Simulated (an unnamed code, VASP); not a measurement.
# Cross-check of BiClO between VASP and the unnamed code, part 2 of 2

Aim: how closely do two programs agree when they are given the same cell, functional and k mesh?

VASP 6.6.1 and the unnamed code.

So far. Step 2 (VASP: band structure, LDA): The run ends at a pressure of -3.11 GPa, with forces up to 0.12 eV/Å.

## 6. VASP: band structure, PBE

Level of this step: PBE; plane waves and PAW (Bi_d, Cl, O) (VASP).

Levels along a path test the potential and the projectors away from the mesh points.

Contents of INCAR:

```
SYSTEM = BiClO
PREC = Accurate
ENCUT = 460
EDIFF = 1E-06
NELM = 100
ISMEAR = 0
SIGMA = 0.03
LREAL = .FALSE.
ALGO = Normal
GGA = PE
NBANDS = 44
LORBIT = 11
LWAVE = .FALSE.
LCHARG = .FALSE.
KPAR = 4
```

Contents of POSCAR:

```
BiClO
1.0
    3.8855100000      0.0000000000      0.0000000000
    0.0000000000      3.8855100000      0.0000000000
    0.0000000000      0.0000000000      7.3489000000
Bi Cl O
2 2 2
Direct
    0.0000000000      0.5000000000      0.6709600000
    0.5000000000      0.0000000000      0.3290400000
    0.5000000000      0.0000000000      0.8528000000
    0.0000000000      0.5000000000      0.1472000000
    0.5000000000      0.5000000000      0.5000000000
    0.0000000000      0.0000000000      0.5000000000
```

Contents of KPOINTS:

```
Automatic mesh
0
Gamma
6 6 4
0 0 0
```

Contents of KPOINTS_OPT:

```
Line mode
8
Line-mode
Reciprocal
  0.00000000   0.00000000   0.00000000 GAMMA
  0.00000000   0.50000000   0.00000000 X

  0.00000000   0.50000000   0.00000000 X
  0.50000000   0.50000000   0.00000000 M

  0.50000000   0.50000000   0.00000000 M
  0.00000000   0.00000000   0.00000000 GAMMA

  0.00000000   0.00000000   0.00000000 GAMMA
  0.00000000   0.00000000   0.50000000 Z

  0.00000000   0.00000000   0.50000000 Z
  0.00000000   0.50000000   0.50000000 R

  0.00000000   0.50000000   0.50000000 R
  0.50000000   0.50000000   0.50000000 A

  0.50000000   0.50000000   0.50000000 A
  0.00000000   0.00000000   0.50000000 Z

  0.00000000   0.50000000   0.00000000 X
  0.00000000   0.50000000   0.50000000 R

  0.50000000   0.50000000   0.00000000 M
  0.50000000   0.50000000   0.50000000 A
```

The projector-augmented-wave data sets are Bi_d, Cl and O (PBE family, release 64).

On the command line:

```
mpirun -np 4 vasp_std
```

Numbers of over 12 decimals in the logs are rounded to 6 here.

The log of the run:

```text
[banner, memory and clock lines left out]
running    4 mpi-ranks, on    1 nodes
[...]
LDA part: xc-table for (Slater+PW92), standard interpolation
 POSCAR, INCAR and KPOINTS ok, starting setup
[...]
entering main loop
       N       E                     dE             d eps       ncg     rms          rms(c)
DAV:   1     0.637726182605E+03    0.63773E+03   -0.25367E+04  2648   0.136E+03
DAV:   2     0.604676066906E+02   -0.57726E+03   -0.54092E+03  2720   0.400E+02
DAV:   3    -0.289290144490E+02   -0.89397E+02   -0.86822E+02  3108   0.162E+02
DAV:   4    -0.331637555488E+02   -0.42347E+01   -0.42111E+01  3156   0.375E+01
[...]
DAV:  12    -0.288110446922E+02   -0.25539E-04   -0.14918E-04  3056   0.807E-02    0.122E-02
DAV:  13    -0.288110466942E+02   -0.20021E-05   -0.21209E-05  3420   0.211E-02    0.543E-03
DAV:  14    -0.288110466841E+02    0.10104E-07   -0.15948E-06  2236   0.692E-03
   1 F= -.28811047E+02 E0= -.28811047E+02  d E =-.440572E-11
 Start KPOINTS_OPT (optional k-point list driver)
k-point batch [1-30\72]
       N       E                     dE             ncg
DAV:   1     0.855277001182E+04   -0.19781E+05     2656
DAV:   2    -0.833115589561E+04   -0.16884E+05     2688
DAV:   3    -0.109476045032E+05   -0.26164E+04     3096
DAV:   4    -0.110727453957E+05   -0.12514E+03     3136
DAV:   5    -0.110770166871E+05   -0.42713E+01     3752
DAV:   6    -0.110771163044E+05   -0.99617E-01     3436
DAV:   7    -0.110771213141E+05   -0.50097E-02     4040
DAV:   8    -0.110771213562E+05   -0.42080E-04     3256
DAV:   9    -0.110771213567E+05   -0.48896E-06     2256
[...]
k-point batch [61-72\72]
       N       E                     dE             ncg
DAV:   1     0.288567593721E+05   -0.17432E+05     1064
DAV:   2     0.221044254970E+05   -0.67523E+04     1072
DAV:   3     0.210704851903E+05   -0.10339E+04     1256
DAV:   4     0.210235390128E+05   -0.46946E+02     1292
DAV:   5     0.210218789649E+05   -0.16600E+01     1532
DAV:   6     0.210218483334E+05   -0.30631E-01     1364
DAV:   7     0.210218469793E+05   -0.13541E-02     1560
DAV:   8     0.210218469675E+05   -0.11806E-04     1400
DAV:   9     0.210218469673E+05   -0.16325E-06      880
```

Parts of OUTCAR (step 6):

```text
  Total        2.7793394      2.7793394      2.6213415      0.0000000      0.0000000      0.0000000
  in kB       40.1359708     40.1359708     37.8543496      0.0000000      0.0000000      0.0000000
  external PRESSURE =      39.3754304 kB  Pullay stress =       0.0000000 kB

 POSITION                                       TOTAL-FORCE (eV/Angst)
 -----------------------------------------------------------------------------------
      0.00000      1.94276      4.93082        -0.000000     -0.000000      0.385610
      1.94276      0.00000      2.41808        -0.000000     -0.000000     -0.385610
      1.94276      0.00000      6.26714        -0.000000     -0.000000      0.025299
      0.00000      1.94276      1.08176        -0.000000      0.000000     -0.025299
      1.94276      1.94276      3.67445         0.000000     -0.000000      0.000000
      0.00000      0.00000      3.67445        -0.000000      0.000000      0.000000
 -----------------------------------------------------------------------------------
    total drift:                                0.000000     -0.000000      0.000000

  FREE ENERGIE OF THE ION-ELECTRON SYSTEM (eV)
  ---------------------------------------------------
  free  energy   TOTEN  =       -28.8110466841 eV

  energy  without entropy=      -28.8110466841  energy(sigma->0) =      -28.81104668

[... 2 parts as in an earlier step ...]

[... 1 further part left out ...]
[key lines of the parts left out:]
E-fermi :   4.8993
```

The run ends at a pressure of 3.94 GPa, with forces up to 0.39 eV/Å.

## 7. The unnamed code: band structure, PBE

The same cell, functional, mesh and smearing now go to the unnamed code, which takes its cutoff from its data sets.

The cell is taken from a series of VASP runs on this material, whose earlier steps may have relaxed, scaled or displaced it; both programs get it as it stands.

Contents of input.yaml:

```yaml
crystal:
  lattice:
    - [3.88551, 0.0, 0.0]
    - [0.0, 3.88551, 0.0]
    - [0.0, 0.0, 7.3489]
  atoms:
    - { symbol: Bi, position: [0.0, 0.5, 0.67096] }
    - { symbol: Bi, position: [0.5, 0.0, 0.32904] }
    - { symbol: Cl, position: [0.5, 0.0, 0.8528] }
    - { symbol: Cl, position: [0.0, 0.5, 0.1472] }
    - { symbol: O, position: [0.5, 0.5, 0.5] }
    - { symbol: O, position: [0.0, 0.0, 0.5] }
hamiltonian:
  xc: pbe
  pseudopotentials: { kind: paw }
kpoints:
  mp_grid: { grid: [6, 6, 4] }
  band_path:
    path:
      - [0.0, 0.0, 0.0]
      - [0.0, 0.14286, 0.0]
      - [0.0, 0.28571, 0.0]
      - [0.0, 0.5, 0.0]
      - [0.07143, 0.5, 0.0]
      - [0.28571, 0.5, 0.0]
      - [0.42857, 0.5, 0.0]
      - [0.42857, 0.42857, 0.0]
      - [0.28571, 0.28571, 0.0]
      - [0.07143, 0.07143, 0.0]
      - [0.0, 0.0, 0.0]
      - [0.0, 0.0, 0.14286]
      - [0.0, 0.0, 0.35714]
      - [0.0, 0.0, 0.5]
      - [0.0, 0.14286, 0.5]
      - [0.0, 0.28571, 0.5]
      - [0.0, 0.42857, 0.5]
      - [0.0, 0.5, 0.5]
      - [0.07143, 0.5, 0.5]
      - [0.28571, 0.5, 0.5]
      - [0.42857, 0.5, 0.5]
      - [0.5, 0.5, 0.5]
      - [0.28571, 0.28571, 0.5]
      - [0.14286, 0.14286, 0.5]
      - [0.0, 0.5, 0.0]
      - [0.0, 0.5, 0.14286]
      - [0.0, 0.5, 0.35714]
      - [0.0, 0.5, 0.5]
      - [0.5, 0.5, 0.14286]
      - [0.5, 0.5, 0.28571]
      - [0.5, 0.5, 0.5]
    npoints: 1
scf:
  occupations: { method: gaussian, width: 0.03 }
  n_extra_bands: 9
output:
  forces: true
  stress: true
  eigenvalues: true
```

On the command line:

```
dft run input.yaml --threads 4 --pin off --max-ram 9216MiB --backend cpu --events-out ev --progress --plain --runs-dir out
```

The log of the run:

```text
[...]
Crystal: 6 atoms, lattice volume = 110.948 Å³
Basis set: ecut = 420 eV, 2177 PW (Γ), exchange–correlation on 54×54×100 points (8 copies of the dense FFT grid, shifted against one another)
Bands: 37, of which v1, the nominal top of the filled ones, is band 28 counted from 1 (27 counted from 0)
Symmetry: 16 space group operations
[...]
k-points: 30 of 144
[...]
k-point 0: bands = [... 24 lower, 6.8654, 6.8654, 6.9527, 7.1883, 11.0672, 11.7669, 13.3115, 13.3115, ... 5 higher]
  k-point 1: bands = [... 24 lower, 7.0014, 7.0014, 7.1942, 7.4112, 10.8104, 11.3919, 13.3203, 13.3203, ... 5 higher]
  k-point 2: bands = [... 24 lower, 7.1233, 7.1233, 7.5298, 7.5539, 10.5745, 10.9884, 13.3304, 13.3304, ... 5 higher]
  k-point 29: bands = [... 24 lower, 6.5158, 6.5158, 7.2818, 7.2818, 12.4538, 12.4538, 14.0454, 14.0454, ... 5 higher]
[key lines of the parts left out:]
SCF converged after 6 iterations
Free energy (F): -28089.406071 eV
Fermi energy:    9.234879 eV
P = ⅓ Tr σ = 4.1662 GPa (41.662 kbar)
```

Run time: 2.9 s. Hardware: 4 threads of Arm Neoverse V1, shared host; peak memory 0.47 GiB; 11 s of CPU time.

## 8. Differences

What differs besides the data sets and the points named for the pairs above, as far as they apply: VASP leaves aspherical gradient terms in its spheres out (LASPH is not set), the unnamed code keeps them. Total energies have different zeros and are not compared.

The two programs side by side:

| quantity | unnamed code | VASP | difference |
| --- | --- | --- | --- |
| pressure (GPa) | 4.17 | 3.94 | +0.23 |
| pressure without the unnamed code's Pulay correction (GPa) | 3.92 | 3.94 | -0.02 |
| gap over the path points (eV) | 2.635 | 2.635 | +0.001 |

Forces (eV/Å; atoms numbered as in POSCAR):

| atom | unnamed code x, y, z | VASP x, y, z |
| --- | --- | --- |
| Bi1 | 0.000, 0.000, 0.337 | 0.000, 0.000, 0.386 |
| Bi2 | 0.000, 0.000, -0.337 | 0.000, 0.000, -0.386 |
| Cl3 | 0.000, 0.000, 0.024 | 0.000, 0.000, 0.025 |
| Cl4 | 0.000, 0.000, -0.024 | 0.000, 0.000, -0.025 |
| O5 | 0.000, 0.000, 0.000 | 0.000, 0.000, 0.000 |
| O6 | 0.000, 0.000, 0.000 | 0.000, 0.000, 0.000 |

Levels at points of the path, from each program's valence-band top (eV; 4 filled, then empty):

| k (reciprocal lattice) | unnamed code | VASP |
| --- | --- | --- |
| 0.000 0.000 0.000 | -1.07 -1.07 -0.99 -0.75 3.13 3.83 5.37 | -1.07 -1.07 -0.98 -0.75 3.12 3.82 5.38 |
| 0.000 0.143 0.000 | -1.09 -0.71 -0.68 -0.59 3.68 4.15 5.05 | -1.09 -0.71 -0.68 -0.59 3.68 4.14 5.05 |
| 0.000 0.286 0.000 | -1.05 -0.57 -0.30 -0.23 4.45 4.95 5.00 | -1.05 -0.57 -0.30 -0.23 4.45 4.95 5.00 |
| 0.000 0.500 0.000 | -0.93 -0.93 -0.09 -0.09 4.63 4.63 5.26 | -0.93 -0.93 -0.09 -0.09 4.64 4.64 5.28 |
| 0.071 0.500 0.000 | -0.93 -0.93 -0.19 -0.19 4.69 4.69 5.20 | -0.93 -0.93 -0.19 -0.19 4.70 4.70 5.20 |
| 0.286 0.500 0.000 | -1.06 -1.06 -0.72 -0.72 4.51 4.51 5.58 | -1.05 -1.05 -0.72 -0.72 4.52 4.52 5.58 |
| 0.429 0.500 0.000 | -0.76 -0.76 -0.70 -0.70 4.19 4.19 5.85 | -0.76 -0.76 -0.70 -0.70 4.19 4.19 5.85 |
| 0.429 0.429 0.000 | -0.86 -0.84 -0.69 -0.68 4.17 4.30 5.72 | -0.86 -0.84 -0.68 -0.68 4.17 4.31 5.72 |
| 0.286 0.286 0.000 | -0.84 -0.82 -0.77 -0.45 4.04 5.15 5.28 | -0.84 -0.82 -0.77 -0.45 4.05 5.15 5.29 |
| 0.071 0.071 0.000 | -1.02 -0.95 -0.77 -0.67 3.42 3.99 5.04 | -1.02 -0.95 -0.77 -0.66 3.42 3.99 5.04 |

The forces differ by 16 meV/Å r.m.s., which is 12.5 % of the r.m.s. force of 0.13 eV/Å (both taken over all components). Among the levels compared at these points, filled levels agree within 6 meV and empty ones within 13 meV. The unnamed code's pressure holds a Pulay correction of 0.25 GPa; VASP's holds none.

## 9. Further runs

Further runs change the set-up of one program: the unnamed code's method, potentials or start, or VASP's data sets, cutoff or form of LDA. The table gives the unnamed code less VASP for each quantity, since a change that brings one quantity closer may part another.

| run | r.m.s. force difference (meV/Å) | pressure (GPa) | gap over the path points (eV) |
| --- | --- | --- | --- |
| as above | 16 | 0.23 | 5.0e-4 |
| unnamed code's larger PAW set (cutoff 900 eV) | 14 | 0.27 | 0.0081 |
| norm-conserving potentials (cutoff 1240 eV) | 16 | 0.22 | 0.014 |

Wall times of the further runs, in the table's order: the unnamed code 14 s and the unnamed code 24 s, on 4 threads of Arm Neoverse V1, shared host.

## 10. VASP: band structure, r2SCAN

Levels along a path test the potential and the projectors away from the mesh points.

Changes to INCAR since step 6:

```diff
@@ -9,3 +9,4 @@
 ALGO = Normal
-GGA = PE
+METAGGA = R2SCAN
+LASPH = .TRUE.
 NBANDS = 44
```

POSCAR is that of step 6.

KPOINTS is that of step 6.

KPOINTS_OPT is that of step 6.

On the command line:

```
mpirun -np 4 vasp_std
```

The log of the run:

```text
[banner, memory and clock lines left out]
running    4 mpi-ranks, on    1 nodes
[...]
|                                                                             |
|               ----> ADVICE to this user running VASP <----                  |
|                                                                             |
|     You enforced a specific xc type in the INCAR file but a different       |
|     [... a line on the potential file left out ...]
|     I HOPE YOU KNOW WHAT YOU ARE DOING!                                     |
|                                                                             |

 LDA part: xc-table for (None), standard interpolation
 POSCAR, INCAR and KPOINTS ok, starting setup
[...]
entering main loop
       N       E                     dE             d eps       ncg     rms          rms(c)
DAV:   1     0.517330457897E+03    0.51733E+03   -0.25848E+04  2652   0.139E+03
DAV:   2    -0.728873858211E+02   -0.59022E+03   -0.55345E+03  2712   0.409E+02
[...]
1 F= -.14949360E+03 E0= -.14949360E+03  d E =-.247820E-19
 Start KPOINTS_OPT (optional k-point list driver)
k-point batch [1-30\72]
       N       E                     dE             ncg
DAV:   1     0.814559120414E+04   -0.20188E+05     2656
DAV:   2    -0.939238088838E+04   -0.17538E+05     2680
DAV:   3    -0.120932104536E+05   -0.27008E+04     3084
DAV:   4    -0.122206846983E+05   -0.12747E+03     3140
DAV:   5    -0.122253922251E+05   -0.47075E+01     3800
DAV:   6    -0.122255026904E+05   -0.11047E+00     3484
DAV:   7    -0.122255070846E+05   -0.43941E-02     3992
DAV:   8    -0.122255071222E+05   -0.37665E-04     3320
DAV:   9    -0.122255071228E+05   -0.55993E-06     2256
[...]
k-point batch [61-72\72]
       N       E                     dE             ncg
DAV:   1     0.286936759618E+05   -0.17595E+05     1064
DAV:   2     0.216787320517E+05   -0.70149E+04     1072
DAV:   3     0.206116621582E+05   -0.10671E+04     1244
DAV:   4     0.205640132573E+05   -0.47649E+02     1288
DAV:   5     0.205621876582E+05   -0.18256E+01     1520
DAV:   6     0.205621501640E+05   -0.37494E-01     1400
DAV:   7     0.205621489407E+05   -0.12233E-02     1536
DAV:   8     0.205621489252E+05   -0.15433E-04     1416
DAV:   9     0.205621489250E+05   -0.21775E-06      864
```

Hardware: 4 MPI ranks of AMD EPYC 9R45 (Zen 5), shared host.

From OUTCAR (step 10):

```text
  Total        0.9897349      0.9897349      0.9099427      0.0000000     -0.0000000      0.0000000
  in kB       14.2925940     14.2925940     13.1403281      0.0000000     -0.0000000      0.0000000
  external PRESSURE =      13.9085054 kB  Pullay stress =       0.0000000 kB

 POSITION                                       TOTAL-FORCE (eV/Angst)
 -----------------------------------------------------------------------------------
      0.00000      1.94276      4.93082        -0.000000      0.000000      0.067949
      1.94276      0.00000      2.41808        -0.000000     -0.000000     -0.067949
      1.94276      0.00000      6.26714         0.000000      0.000000     -0.035423
      0.00000      1.94276      1.08176        -0.000000     -0.000000      0.035423
      1.94276      1.94276      3.67445         0.000000     -0.000000      0.000000
      0.00000      0.00000      3.67445        -0.000000      0.000000      0.000000
 -----------------------------------------------------------------------------------
    total drift:                                0.000000      0.000000      0.000000

  FREE ENERGIE OF THE ION-ELECTRON SYSTEM (eV)
  ---------------------------------------------------
  free  energy   TOTEN  =      -149.4936003941 eV

  energy  without entropy=     -149.4936003941  energy(sigma->0) =     -149.49360039

[... 2 parts as in an earlier step ...]

[... 1 further part left out ...]
[key lines of the parts left out:]
E-fermi :   4.6646
```

The run ends at a pressure of 1.39 GPa, with forces up to 0.068 eV/Å.

## 11. The unnamed code: band structure, r2SCAN

The same cell, functional, mesh and smearing now go to the unnamed code, which takes its cutoff from its data sets.

The cell is taken from a series of VASP runs on this material, whose earlier steps may have relaxed, scaled or displaced it; both programs get it as it stands.

Changes to input.yaml since step 7:

```diff
@@ -13,3 +13,3 @@
 hamiltonian:
-  xc: pbe
+  xc: r2scan
   pseudopotentials: { kind: paw }
@@ -58 +58,5 @@
   eigenvalues: true
+  write_density: true
+  write_potential: true
+  elf: true
+  volumetric_format: npy
```

On the command line:

```
dft run input.yaml --threads 4 --pin off --max-ram 9216MiB --backend cpu --events-out ev --progress --plain --runs-dir out
```

The log of the run:

```text
[...]
Crystal: 6 atoms, lattice volume = 110.948 Å³
Basis set: ecut = 500 eV, 2787 PW (Γ), exchange–correlation on 120×120×216 points (64 copies of the dense FFT grid, shifted against one another)
Bands: 37, of which v1, the nominal top of the filled ones, is band 28 counted from 1 (27 counted from 0)
Symmetry: 16 space group operations
[...]
k-points: 30 of 144
[...]
k-point 0: bands = [... 24 lower, 6.4942, 6.4942, 6.6312, 6.8934, 11.2284, 11.8947, 13.5038, 13.5038, ... 5 higher]
  k-point 1: bands = [... 24 lower, 6.6393, 6.6393, 6.8735, 7.1014, 10.9548, 11.5421, 13.5148, 13.5148, ... 5 higher]
  k-point 2: bands = [... 24 lower, 6.7622, 6.7622, 7.2083, 7.2260, 10.6960, 11.1743, 13.5272, 13.5272, ... 5 higher]
  k-point 29: bands = [... 24 lower, 6.1532, 6.1532, 6.8988, 6.8988, 12.6292, 12.6292, 14.2711, 14.2711, ... 5 higher]
[key lines of the parts left out:]
SCF converged after 7 iterations
Free energy (F): -28129.585387 eV
Fermi energy:    9.151738 eV
P = ⅓ Tr σ = 1.3200 GPa (13.200 kbar)
```

Elapsed: 7.2 s, on 4 threads; peak memory 0.7 GiB.

## 12. Side by side

What differs besides the data sets and the points named for the pairs above, as far as they apply: VASP keeps PBE cores, the unnamed code makes them for the functional; the cutoff is 500 eV in the unnamed code and 460 eV in VASP. Total energies have different zeros and are not compared.

Compared:

| quantity | unnamed code | VASP | difference |
| --- | --- | --- | --- |
| pressure (GPa) | 1.32 | 1.39 | -0.07 |
| gap over the path points (eV) | 3.046 | 3.040 | +0.006 |

Forces (eV/Å; atoms numbered as in POSCAR):

| atom | unnamed code x, y, z | VASP x, y, z |
| --- | --- | --- |
| Bi1 | 0.000, 0.000, -0.039 | 0.000, 0.000, 0.068 |
| Bi2 | 0.000, 0.000, 0.039 | 0.000, 0.000, -0.068 |
| Cl3 | 0.000, 0.000, -0.039 | 0.000, 0.000, -0.035 |
| Cl4 | 0.000, 0.000, 0.039 | 0.000, 0.000, 0.035 |
| O5 | 0.000, 0.000, 0.000 | 0.000, 0.000, 0.000 |
| O6 | 0.000, 0.000, 0.000 | 0.000, 0.000, 0.000 |

Levels at points of the path, from each program's valence-band top (eV; 4 filled, then empty):

| k (reciprocal lattice) | unnamed code | VASP |
| --- | --- | --- |
| 0.000 0.000 0.000 | -1.16 -1.16 -1.02 -0.76 3.58 4.25 5.85 | -1.15 -1.15 -1.02 -0.75 3.56 4.23 5.85 |
| 0.000 0.143 0.000 | -1.17 -0.76 -0.73 -0.60 4.13 4.58 5.53 | -1.16 -0.76 -0.73 -0.60 4.12 4.56 5.53 |
| 0.000 0.286 0.000 | -1.12 -0.63 -0.30 -0.26 4.94 5.41 5.46 | -1.12 -0.63 -0.30 -0.26 4.94 5.40 5.45 |
| 0.000 0.500 0.000 | -1.01 -1.01 -0.09 -0.09 5.11 5.11 5.73 | -1.00 -1.00 -0.09 -0.09 5.12 5.12 5.74 |
| 0.071 0.500 0.000 | -1.01 -1.01 -0.20 -0.20 5.17 5.17 5.66 | -1.00 -1.00 -0.20 -0.20 5.17 5.17 5.67 |
| 0.286 0.500 0.000 | -1.14 -1.14 -0.78 -0.78 4.98 4.98 6.08 | -1.13 -1.13 -0.77 -0.77 4.98 4.98 6.08 |
| 0.429 0.500 0.000 | -0.84 -0.84 -0.79 -0.79 4.65 4.65 6.38 | -0.83 -0.83 -0.78 -0.78 4.65 4.65 6.37 |
| 0.429 0.429 0.000 | -0.96 -0.90 -0.78 -0.74 4.63 4.77 6.23 | -0.94 -0.90 -0.77 -0.74 4.63 4.77 6.23 |
| 0.286 0.286 0.000 | -0.93 -0.88 -0.80 -0.47 4.50 5.62 5.77 | -0.92 -0.88 -0.80 -0.47 4.50 5.62 5.77 |
| 0.071 0.071 0.000 | -1.10 -1.00 -0.81 -0.67 3.87 4.42 5.52 | -1.09 -1.00 -0.81 -0.67 3.86 4.40 5.51 |

The forces differ by 36 meV/Å r.m.s., which is 139.9 % of the r.m.s. force of 0.03 eV/Å (both taken over all components). Among the levels compared at these points, filled levels agree within 13 meV and empty ones within 26 meV. The unnamed code's pressure holds a Pulay correction of 0.05 GPa; VASP's holds none.

## 13. Other set-ups

Further runs change the set-up of one program: the unnamed code's method, potentials or start, or VASP's data sets, cutoff or form of LDA. The table gives the unnamed code less VASP for each quantity, since a change that brings one quantity closer may part another.

| run | r.m.s. force difference (meV/Å) | pressure (GPa) | gap over the path points (eV) |
| --- | --- | --- | --- |
| as above | 36 | -0.071 | 0.0062 |
| cores kept as stored | 34 | -0.065 | 0.0077 |
| unnamed code's larger PAW set (cutoff 900 eV) | 35 | -0.058 | 0.013 |
| norm-conserving potentials (cutoff 1290 eV) | 38 | -0.12 | 0.014 |

Wall times of the further runs, in the table's order: the unnamed code 7 s, the unnamed code 21 s and the unnamed code 36 s, on 4 threads of Arm Neoverse V1, shared host.

## 14. Summary of results

```
r.m.s. force difference (band structure, LDA)    : 26 meV/Å
r.m.s. force difference (band structure, PBE)    : 16 meV/Å
r.m.s. force difference (band structure, r2SCAN) : 36 meV/Å
```

In words: The r.m.s. force difference is 36 meV/Å (band structure, r2SCAN), beyond the 12 meV/Å picked in this series as the mark of a large difference. Band structure, LDA, cores kept as stored: the difference in pressure goes from -0.0017 to 0.019 GPa. Band structure, LDA, the unnamed code's larger PAW set (cutoff 900 eV): the difference in pressure goes from -0.0017 to 0.041 GPa; the difference in gap over the path points goes from 0.015 to 0.023 eV. Band structure, LDA, norm-conserving potentials (cutoff 1143 eV): r.m.s. force difference goes from 26 to 37 meV/Å; the difference in pressure goes from -0.0017 to -0.20 GPa; the difference in gap over the path points goes from 0.015 to 0.020 eV. Band structure, PBE, the unnamed code's larger PAW set (cutoff 900 eV): the difference in gap over the path points goes from 5.0e-4 to 0.0081 eV. Band structure, PBE, norm-conserving potentials (cutoff 1240 eV): the difference in gap over the path points goes from 5.0e-4 to 0.014 eV. How closely two codes agree says nothing of how well the functional describes the real material.

[Lines on the potential files, build, host, timing and source positions are cut from VASP's logs without a mark.]

[Logs are printed without paths, hosts, clocks, repeated set-up lines and the standing remarks that a program may print on its own settings, such as how far it seeks lower states.]

[Hosts, paths, dates, database ids (printed as entryN), source tags and the programs' standing remarks are cut or masked in the printed files.]
